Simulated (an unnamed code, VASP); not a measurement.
# Cross-check of B2O3 (Cmc2_1) between VASP and the unnamed code, part 2 of 2

One calculation is typed for both programs; each brings its own data sets. How far apart do they land? The cell is taken from a series of runs on this material, whose earlier steps may have relaxed, scaled, displaced or heated it; both programs get it as it stands.

VASP 6.6.1 and the unnamed code.

So far: Starting point; the unnamed code: single point, HSE06 form with 40 % exact exchange.

### Step 3. VASP: single point, HSE06 form with 40 % exact exchange

Level of this step: HSE06 form with an exact-exchange share of 0.4; plane waves and PAW (B, O) (VASP).

The same cell, functional and mesh now go to VASP, with its own data sets.

Lines of VASP's logs that name or quote its potential files are left out.

The run reads the wave functions of an earlier VASP run, which isn't shown here.

Input file INCAR:

```
SYSTEM = B2O3
PREC = Accurate
ENCUT = 520
EDIFF = 1E-06
NELM = 100
ISMEAR = 0
SIGMA = 0.01
LREAL = .FALSE.
ALGO = Normal
LHFCALC = .TRUE.
AEXX = 0.4
GGA = PE
HFSCREEN = 0.208
LASPH = .TRUE.
NBANDS = 34
PRECFOCK = Fast
LORBIT = 11
LWAVE = .FALSE.
LCHARG = .FALSE.
ISIF = 2
```

Input file POSCAR:

```
B2O3
1.0
    3.9121834300     -2.3117572050      0.0000000000
    3.9121834300      2.3117572050      0.0000000000
    0.0000000000      0.0000000000      4.1339268750
B O
4 6
Direct
    0.0096043980      0.3224748617      0.5675416579
    0.9903956020      0.6775251383      0.0675416579
    0.3224748617      0.0096043980      0.0675416579
    0.6775251383      0.9903956020      0.5675416579
    0.7643054539      0.2356945461      0.5069587573
    0.2356945461      0.7643054539      0.0069587573
    0.9156720154      0.6586018441      0.4152804635
    0.0843279846      0.3413981559      0.9152804635
    0.6586018441      0.9156720154      0.9152804635
    0.3413981559      0.0843279846      0.4152804635
```

Input file KPOINTS:

```
Automatic mesh
0
Gamma
2 2 2
0 0 0
```

Potentials, in the order of the species: B and O (PBE family, release 64).

The run is started by

```sh
$ export OMP_NUM_THREADS=3
$ mpirun -np 1 vasp_std
```

Numbers of over 12 decimals in the logs are rounded to 6 here.

Output:

```text
[banner, memory and clock lines left out]
running    1 mpi-ranks, on    1 nodes
 distrk:  each k-point on    1 cores,    1 groups
 distr:  one band on    1 cores,    1 groups
 Offloading initialized ...    1 GPUs detected
 POSCAR found type information on POSCAR B O
 POSCAR found :  2 types and      10 ions
 LDA part: xc-table for (Slater+PW92), standard interpolation
 found WAVECAR, reading the header
 POSCAR, INCAR and KPOINTS ok, starting setup
 FFT: planning ... GRIDC
 FFT: planning ... GRID_SOFT
 FFT: planning ... GRID
 reading WAVECAR
 the WAVECAR file was read successfully
 initial charge from wavefunction
 entering main loop
       N       E                     dE             d eps       ncg     rms          rms(c)
DAV:   1    -0.106843053845E+03   -0.10684E+03   -0.30554E+00   468   0.136E+01    0.142E+00
DAV:   2    -0.106879966667E+03   -0.36913E-01   -0.11531E-01   486   0.204E+00    0.989E-01
DAV:   3    -0.106865373851E+03    0.14593E-01   -0.10075E-02   486   0.644E-01    0.564E-01
DAV:   4    -0.106862147703E+03    0.32261E-02   -0.62155E-03   478   0.443E-01    0.329E-01
DAV:   5    -0.106861489599E+03    0.65810E-03   -0.11046E-03   476   0.197E-01    0.193E-01
DAV:   6    -0.106861234512E+03    0.25509E-03   -0.24500E-04   476   0.110E-01    0.107E-01
DAV:   7    -0.106861164819E+03    0.69693E-04   -0.81823E-05   474   0.676E-02    0.574E-02
DAV:   8    -0.106861146323E+03    0.18496E-04   -0.15245E-05   474   0.323E-02    0.321E-02
DAV:   9    -0.106861140234E+03    0.60893E-05   -0.31625E-06   434   0.151E-02    0.186E-02
DAV:  10    -0.106861138475E+03    0.17589E-05   -0.11157E-06   324   0.808E-03    0.110E-02
DAV:  11    -0.106861138017E+03    0.45782E-06   -0.37458E-07   268   0.476E-03
   1 F= -.10686114E+03 E0= -.10686114E+03  d E =-.968084E-87
```

Parts of OUTCAR (step 3):

```text
ion  position               nearest neighbor table
   1  0.010  0.322  0.568-   5 1.37   8 1.49  10 1.51   7 1.51
   2  0.990  0.678  0.068-   6 1.37   7 1.49   9 1.51   8 1.51
   3  0.322  0.010  0.068-   6 1.37  10 1.49   8 1.51   9 1.51
   4  0.678  0.990  0.568-   5 1.37   9 1.49   7 1.51  10 1.51
   5  0.764  0.236  0.507-   1 1.37   4 1.37
   6  0.236  0.764  0.007-   2 1.37   3 1.37
   7  0.916  0.659  0.415-   2 1.49   4 1.51   1 1.51
   8  0.084  0.341  0.915-   1 1.49   3 1.51   2 1.51
   9  0.659  0.916  0.915-   4 1.49   2 1.51   3 1.51
  10  0.341  0.084  0.415-   3 1.49   1 1.51   4 1.51

  LATTYP: Found a base centered orthorhombic cell.
 ALAT       =     4.6235144100
 B/A-ratio  =     1.6922985777
 C/A-ratio  =     0.8941092226

 Subroutine GETGRP returns: Found  4 space group operations
 (whereof  2 operations were pure point group operations)

The static configuration has the point symmetry C_1h.
 The point group associated with its full space group is C_2v.

 Found      6 irreducible k-points:

   k-points           NKPTS =      6   k-points in BZ     NKDIM =      8   number of bands    NBANDS=     34

   dimension x,y,z NGX =    36 NGY =   36 NGZ =   32
   dimension x,y,z NGXF=    72 NGYF=   72 NGZF=   64

   ENCUT  =  520.0 eV  38.22 Ry    6.18 a.u.   8.45  8.45  7.69*2*pi/ulx,y,z

   NELECT =      48.0000    total number of electrons

 k-points in reciprocal lattice and weights: Automatic mesh
   0.00000000  0.00000000  0.00000000       0.125
   0.50000000  0.00000000  0.00000000       0.250
   0.50000000  0.50000000  0.00000000       0.125
   0.00000000  0.00000000  0.50000000       0.125
   0.50000000  0.00000000  0.50000000       0.250
   0.50000000  0.50000000  0.50000000       0.125

  exchange ACFDT corr.  =         0.00000000  see jH, gK, PRB 81, 115126

 average (electrostatic) potential at core
       1 -25.0972       2 -25.0972       3 -25.0972       4 -25.0972       5 -60.7485
       6 -60.7485       7 -62.5122       8 -62.5122       9 -62.5122      10 -62.5122

 E-fermi :   0.6425

 k-point     1 :       0.0000    0.0000    0.0000
  band No.  band energies     occupation
    ...
     20      -0.9371      2.00000
     21      -0.8603      2.00000
     22      -0.0335      2.00000
     23       0.3784      2.00000
     24       0.3788      2.00000
     25      12.3781      0.00000
     26      13.3413      0.00000
     27      13.8858      0.00000
     28      14.7875      0.00000
     29      14.9965      0.00000
    ...

 k-point     2 :       0.5000    0.0000    0.0000
  band No.  band energies     occupation
    ...
     20      -1.3840      2.00000
     21      -0.8853      2.00000
     22      -0.1700      2.00000
     23       0.1474      2.00000
     24       0.2559      2.00000
     25      13.7628      0.00000
     26      13.7839      0.00000
     27      14.0477      0.00000
     28      14.6332      0.00000
     29      15.9949      0.00000
    ...

 k-point     3 :       0.5000    0.5000    0.0000
  band No.  band energies     occupation
    ...
     20      -0.5074      2.00000
     21      -0.3590      2.00000
     22      -0.3484      2.00000
     23      -0.2908      2.00000
     24       0.1041      2.00000
     25      13.3404      0.00000
     26      13.6426      0.00000
     27      13.8723      0.00000
     28      14.3515      0.00000
     29      14.8674      0.00000
    ...

  Total       -2.1476341     -1.5379292     -2.1316819      0.0000000      0.0000000      0.0000000
  in kB      -46.0168250    -32.9528286    -45.6750227      0.0000000      0.0000000      0.0000000
  external PRESSURE =     -41.5482254 kB  Pullay stress =       0.0000000 kB

  energy-cutoff  :      520.00
  volume of cell :       74.77
      direct lattice vectors                 reciprocal lattice vectors
     3.912183430 -2.311757205  0.000000000     0.127805868 -0.216285689  0.000000000
     3.912183430  2.311757205  0.000000000     0.127805868  0.216285689 -0.000000000
     0.000000000  0.000000000  4.133926875    -0.000000000  0.000000000  0.241900747

 POSITION                                       TOTAL-FORCE (eV/Angst)
 -----------------------------------------------------------------------------------
      1.29915      0.72328      2.34618         0.035846      0.023283     -0.010435
      6.52521     -0.72328      0.27921        -0.035846     -0.023283     -0.010435
      1.29915     -0.72328      0.27921         0.035846     -0.023283     -0.010435
      6.52521      0.72328      2.34618        -0.035846      0.023283     -0.010435
      3.91218     -1.22202      2.09573        -0.000000      0.001569     -0.006712
      3.91218      1.22202      0.02877        -0.000000     -0.001569     -0.006712
      6.15885     -0.59428      1.71674        -0.004113     -0.001917      0.013791
      1.66552      0.59428      3.78370         0.004113      0.001917      0.013791
      6.15885      0.59428      3.78370        -0.004113      0.001917      0.013791
      1.66552     -0.59428      1.71674         0.004113     -0.001917      0.013791
 -----------------------------------------------------------------------------------
    total drift:                               -0.000005     -0.000001     -0.003945

  FREE ENERGIE OF THE ION-ELECTRON SYSTEM (eV)
  ---------------------------------------------------
  free  energy   TOTEN  =      -106.8611380170 eV

  energy  without entropy=     -106.8611380170  energy(sigma->0) =     -106.86113802

 total charge
# of ion       s       p       d       tot
------------------------------------------
    1        0.667   1.322   0.000   1.988
    2        0.667   1.322   0.000   1.988
    3        0.667   1.322   0.000   1.988
    4        0.667   1.322   0.000   1.988
    5        1.559   3.800   0.000   5.360
    6        1.559   3.800   0.000   5.360
    7        1.553   3.770   0.000   5.323
    8        1.553   3.770   0.000   5.323
    9        1.553   3.770   0.000   5.323
   10        1.553   3.770   0.000   5.323
--------------------------------------------------
tot         11.999  27.966   0.000  39.965

[... 3 further parts left out ...]
```

The run ends at a pressure of -4.15 GPa, with forces up to 0.044 eV/Å.

### Step 4. Side by side

Known differences besides the potentials themselves: exact exchange at q = 0 is treated differently, which shows on coarse meshes; VASP keeps PBE cores, the unnamed code makes them for the functional; fixed occupations in the unnamed code, narrow Gaussian smearing in VASP; the cutoff is 420 eV in the unnamed code and 520 eV in VASP; VASP takes a coarser grid for exact exchange (PRECFOCK = Fast). Total energies have different zeros and are not compared.

Both answers:

```csv
quantity,unnamed code,VASP,difference
gap on the k mesh (eV),11.864,11.875,-0.011
```

The largest component of a force difference here is 36 meV/Å. A gap on the mesh is an upper bound, since the band edges may lie between its points.

### Step 5. Results

```yaml
r_m_s_force_difference_single_point_hse06_form_with_40_exact_exchange: 17 meV/Å
```

In words: The r.m.s. force difference is 17 meV/Å (single point, HSE06 form with 40 % exact exchange), beyond the 12 meV/Å picked in this series as the mark of a large difference. What causes the difference of the single point, HSE06 form with 40 % exact exchange pair stays open here. How closely two codes agree says nothing of how well the functional describes the real material.

[Lines on the potential files, build, host, timing and source positions are cut from VASP's logs without a mark.]

[Logs are printed without paths, hosts, clocks, repeated set-up lines and the standing remarks that a program may print on its own settings, such as how far it seeks lower states.]

[Hosts, paths, dates, database ids (printed as entryN), source tags and the programs' standing remarks are cut or masked in the printed files.]

[VASP runs that did not converge can be left out without a line of their own.]
